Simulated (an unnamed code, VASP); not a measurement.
# Ga2O3 (C2/m): VASP beside the unnamed code, part 2 of 2

Aim: how closely do two programs agree when they are given the same cell, functional and k mesh? The cell is taken from a series of runs on this material, whose earlier steps may have relaxed, scaled, displaced or heated it; both programs get it as it stands.

VASP 6.6.1 and the unnamed code.

So far: Starting point; the unnamed code: single point, r2SCAN; VASP: single point, r2SCAN.

### Step 3. VASP: single point, r2SCAN (continued)

Level of this step: r2SCAN; plane waves and PAW (Ga_d, O) (VASP).

Parts of OUTCAR (step 3):

```text
ion  position               nearest neighbor table
   1  0.091  0.000  0.795-   9 1.83  19 1.84  19 1.84  13 1.87
   2  0.591  0.500  0.795-  10 1.83  20 1.84  20 1.84  14 1.87
   3  0.409  0.500  0.205-  11 1.83  17 1.84  17 1.84  15 1.87
   4  0.909  0.000  0.205-  12 1.83  18 1.84  18 1.84  16 1.87
   5  0.159  0.500  0.314-  18 1.94   9 1.94   9 1.94  15 2.01  13 2.08  13 2.08
   6  0.659  0.000  0.314-  17 1.94  10 1.94  10 1.94  16 2.01  14 2.08  14 2.08
   7  0.341  0.000  0.686-  20 1.94  11 1.94  11 1.94  13 2.01  15 2.08  15 2.08
   8  0.841  0.500  0.686-  19 1.94  12 1.94  12 1.94  14 2.01  16 2.08  16 2.08
   9  0.164  0.000  0.109-   1 1.83   5 1.94   5 1.94
  10  0.664  0.500  0.109-   2 1.83   6 1.94   6 1.94
  11  0.336  0.500  0.891-   3 1.83   7 1.94   7 1.94
  12  0.836  0.000  0.891-   4 1.83   8 1.94   8 1.94
  13  0.173  0.000  0.564-   1 1.87   7 2.01   5 2.08   5 2.08
  14  0.673  0.500  0.564-   2 1.87   8 2.01   6 2.08   6 2.08
  15  0.327  0.500  0.436-   3 1.87   5 2.01   7 2.08   7 2.08
  16  0.827  0.000  0.436-   4 1.87   6 2.01   8 2.08   8 2.08
  17  0.496  0.000  0.256-   3 1.84   3 1.84   6 1.94
  18  0.996  0.500  0.256-   4 1.84   4 1.84   5 1.94
  19  0.004  0.500  0.744-   1 1.84   1 1.84   8 1.94
  20  0.504  0.000  0.744-   2 1.84   2 1.84   7 1.94

  LATTYP: Found a simple monoclinic cell.
 ALAT       =     5.8083137782
 B/A-ratio  =     0.5232260439
 C/A-ratio  =     2.1083698820
 COS(beta)  =    -0.2354863372

 Subroutine GETGRP returns: Found  4 space group operations
 (whereof  4 operations were pure point group operations)

The static configuration has the point symmetry C_2h.

   k-points           NKPTS =     48   k-points in BZ     NKDIM =     48   number of bands    NBANDS=    109

   dimension x,y,z NGX =    96 NGY =   24 NGZ =   48
   dimension x,y,z NGXF=   192 NGYF=   48 NGZF=   96

   ENCUT  =  580.0 eV  42.63 Ry    6.53 a.u.  24.07  5.97 11.41*2*pi/ulx,y,z

   NELECT =     176.0000    total number of electrons

 k-points in reciprocal lattice and weights: Points of the shifted mesh
   0.25000000  0.08333333  0.12500000       0.021
   0.25000000  0.08333333  0.37500000       0.021
   0.25000000  0.08333333  0.62500000       0.021
   0.25000000  0.08333333  0.87500000       0.021
   0.25000000  0.25000000  0.12500000       0.021
   0.25000000  0.25000000  0.37500000       0.021
   0.25000000  0.25000000  0.62500000       0.021
   0.25000000  0.25000000  0.87500000       0.021
   0.25000000  0.41666667  0.12500000       0.021
[...]
0.75000000  0.91666667  0.62500000       0.021
   0.75000000  0.91666667  0.87500000       0.021

 average (electrostatic) potential at core
       1 -69.2339       2 -69.2339       3 -69.2339       4 -69.2339       5 -69.1390
       6 -69.1390       7 -69.1390       8 -69.1390       9 -73.4721      10 -73.4721
      11 -73.4721      12 -73.4721      13 -73.9242      14 -73.9242      15 -73.9242
      16 -73.9242      17 -73.7753      18 -73.7753      19 -73.7753      20 -73.7753

 E-fermi :   5.2473

 k-point     1 :       0.2500    0.0833    0.1250
  band No.  band energies     occupation
    ...
     84       2.8024      2.00000
     85       2.9513      2.00000
     86       2.9514      2.00000
     87       3.2932      2.00000
     88       3.2977      2.00000
     89       7.2840      0.00000
     90       8.0980      0.00000
     91       9.5411      0.00000
     92       9.9690      0.00000
     93      10.4954      0.00000
    ...

 k-point     2 :       0.2500    0.0833    0.3750
  band No.  band energies     occupation
    ...
     84       2.8062      2.00000
     85       2.8418      2.00000
     86       2.8874      2.00000
     87       3.1940      2.00000
     88       3.3774      2.00000
     89       8.5470      0.00000
     90       8.7318      0.00000
     91       9.6583      0.00000
     92       9.8443      0.00000
     93      10.7349      0.00000
    ...

 k-point     3 :       0.2500    0.0833    0.6250
  band No.  band energies     occupation
    ...
     84       2.7512      2.00000
     85       2.9011      2.00000
     86       2.9045      2.00000
     87       3.1880      2.00000
     88       3.3580      2.00000
     89       8.2659      0.00000
     90       9.3270      0.00000
     91       9.7320      0.00000
     92       9.7627      0.00000
     93      10.0002      0.00000
    ...

  Total        1.9051412      2.4667362      1.9715633      0.0000000      0.0000000      0.0641256
  in kB       14.5291362     18.8120155     15.0356890      0.0000000      0.0000000      0.4890398
  external PRESSURE =      16.1256136 kB  Pullay stress =       0.0000000 kB

  energy-cutoff  :      580.00
  volume of cell :      210.09
      direct lattice vectors                 reciprocal lattice vectors
    12.255732260  0.000000000  0.005115950     0.081586088  0.000000000  0.020083783
     0.000000000  3.039061040  0.000000000     0.000000000  0.329049001  0.000000000
    -1.388366300  0.000000000  5.639942195    -0.000074006  0.000000000  0.177288564

 POSITION                                       TOTAL-FORCE (eV/Angst)
 -----------------------------------------------------------------------------------
      0.00592      0.00000      4.48304         0.020683     -0.000000      0.007643
      6.13378      1.51953      4.48559         0.020683     -0.000000      0.007643
      4.73358      1.51953      1.15946        -0.020683      0.000000     -0.007643
     10.86145      0.00000      1.16202        -0.020683      0.000000     -0.007643
      1.50873      1.51953      1.77445        -0.014130      0.000000      0.055356
      7.63660      0.00000      1.77701        -0.014130     -0.000000      0.055356
      3.23077      0.00000      3.86805         0.014130     -0.000000     -0.055356
      9.35863      1.51953      3.87061         0.014130      0.000000     -0.055356
      1.86102      0.00000      0.61650         0.060745     -0.000000      0.034179
      7.98889      1.51953      0.61905         0.060745     -0.000000      0.034179
      2.87848      1.51953      5.02600        -0.060745      0.000000     -0.034179
      9.00635      0.00000      5.02856        -0.060745     -0.000000     -0.034179
      1.34203      0.00000      3.17913         0.029384     -0.000000     -0.053075
      7.46990      1.51953      3.18169         0.029384     -0.000000     -0.053075
      3.39747      1.51953      2.46337        -0.029384     -0.000000      0.053075
      9.52533      0.00000      2.46592        -0.029384      0.000000      0.053075
      5.72661      0.00000      1.44768         0.073018     -0.000000      0.028074
     11.85447      1.51953      1.45024         0.073018      0.000000      0.028074
     -0.98711      1.51953      4.19482        -0.073018      0.000000     -0.028074
      5.14076      0.00000      4.19738        -0.073018      0.000000     -0.028074
 -----------------------------------------------------------------------------------
    total drift:                                0.000000      0.000000     -0.000000

  FREE ENERGIE OF THE ION-ELECTRON SYSTEM (eV)
  ---------------------------------------------------
  free  energy   TOTEN  =      -204.9155617244 eV

  energy  without entropy=     -204.9155617244  energy(sigma->0) =     -204.91556172

 total charge
# of ion       s       p       d       tot
------------------------------------------
    1        0.695   0.844  10.288  11.826
    2        0.695   0.844  10.288  11.826
    3        0.695   0.844  10.288  11.826
    4        0.695   0.844  10.288  11.826
    5        0.614   0.692  10.262  11.568
    6        0.614   0.692  10.262  11.568
    7        0.614   0.692  10.262  11.568
    8        0.614   0.692  10.262  11.568
    9        1.554   3.547   0.000   5.101
   10        1.554   3.547   0.000   5.101
   11        1.554   3.547   0.000   5.101
   12        1.554   3.547   0.000   5.101
   13        1.558   3.540   0.000   5.098
   14        1.558   3.540   0.000   5.098
   15        1.558   3.540   0.000   5.098
   16        1.558   3.540   0.000   5.098
   17        1.551   3.576   0.000   5.128
   18        1.551   3.576   0.000   5.128
   19        1.551   3.576   0.000   5.128
   20        1.551   3.576   0.000   5.128
--------------------------------------------------
tot         23.886  48.798  82.201 154.885

[... 3 further parts left out ...]
```

The run ends at a pressure of 1.61 GPa, with forces up to 0.078 eV/Å.

### Step 4. Comparison

Known differences besides the potentials themselves: VASP keeps PBE cores, the unnamed code makes them for the functional; fixed occupations in the unnamed code, narrow Gaussian smearing in VASP; the cutoff is 500 eV in the unnamed code and 580 eV in VASP. Total energies have different zeros and are not compared.

Both answers:

| quantity | unnamed code | VASP | difference |
| --- | --- | --- | --- |
| gap on the k mesh (eV) | 3.758 | 3.740 | +0.018 |

Forces on 7 of the 20 atoms, those with the largest forces and the largest differences (eV/Å; atoms numbered as in POSCAR):

| atom | unnamed code x, y, z | VASP x, y, z |
| --- | --- | --- |
| O10 | 0.001, 0.000, 0.000 | 0.061, 0.000, 0.034 |
| O11 | -0.001, 0.000, 0.000 | -0.061, 0.000, -0.034 |
| O12 | -0.001, 0.000, 0.000 | -0.061, 0.000, -0.034 |
| O17 | 0.001, 0.000, 0.000 | 0.073, 0.000, 0.028 |
| O18 | 0.001, 0.000, 0.000 | 0.073, 0.000, 0.028 |
| O19 | -0.001, 0.000, 0.000 | -0.073, 0.000, -0.028 |
| O20 | -0.001, 0.000, 0.000 | -0.073, 0.000, -0.028 |

The forces differ by 35 meV/Å r.m.s., where the r.m.s. force is 0.001 eV/Å in the unnamed code and 0.035 eV/Å in VASP: the atoms lie near their places of rest in the unnamed code, so a percentage would say little (all taken over all components). A gap on the mesh is an upper bound, since the band edges may lie between its points.

### Step 5. What came out

```json
{
 "r.m.s. force difference (single point, r2SCAN)": "35 meV/Å"
}
```

The r.m.s. force difference is 35 meV/Å (single point, r2SCAN), beyond the 12 meV/Å picked in this series as the mark of a large difference. What causes the difference of the single point, r2SCAN pair stays open here. 1 further pair of this series is not shown here. How closely two codes agree says nothing of how well the functional describes the real material.

Measured cost of the runs behind these results (r2SCAN, Ga2O3, 20 atoms, k-mesh 2×6×4), on shared hosts:

| program | run | cutoff | hardware | wall time |
| --- | --- | --- | --- | --- |
| VASP | SCF | 580 eV | 4 MPI ranks of Intel Xeon Platinum 8259CL at 2.50GHz (Skylake/Cascade Lake) | not given |
| unnamed code | SCF and bands | 500 eV | 1 × NVIDIA GB200 (shared by up to 2 runs) with 32 threads of Arm Neoverse V2 | 6.9 s |

[Lines on the potential files, build, host, timing and source positions are cut from VASP's logs without a mark.]

[Logs are printed without paths, hosts, clocks, repeated set-up lines and the standing remarks that a program may print on its own settings, such as how far it seeks lower states.]

[Hosts, paths, dates, database ids (printed as entryN), source tags and the programs' standing remarks are cut or masked in the printed files.]

[VASP runs that did not converge can be left out without a line of their own.]
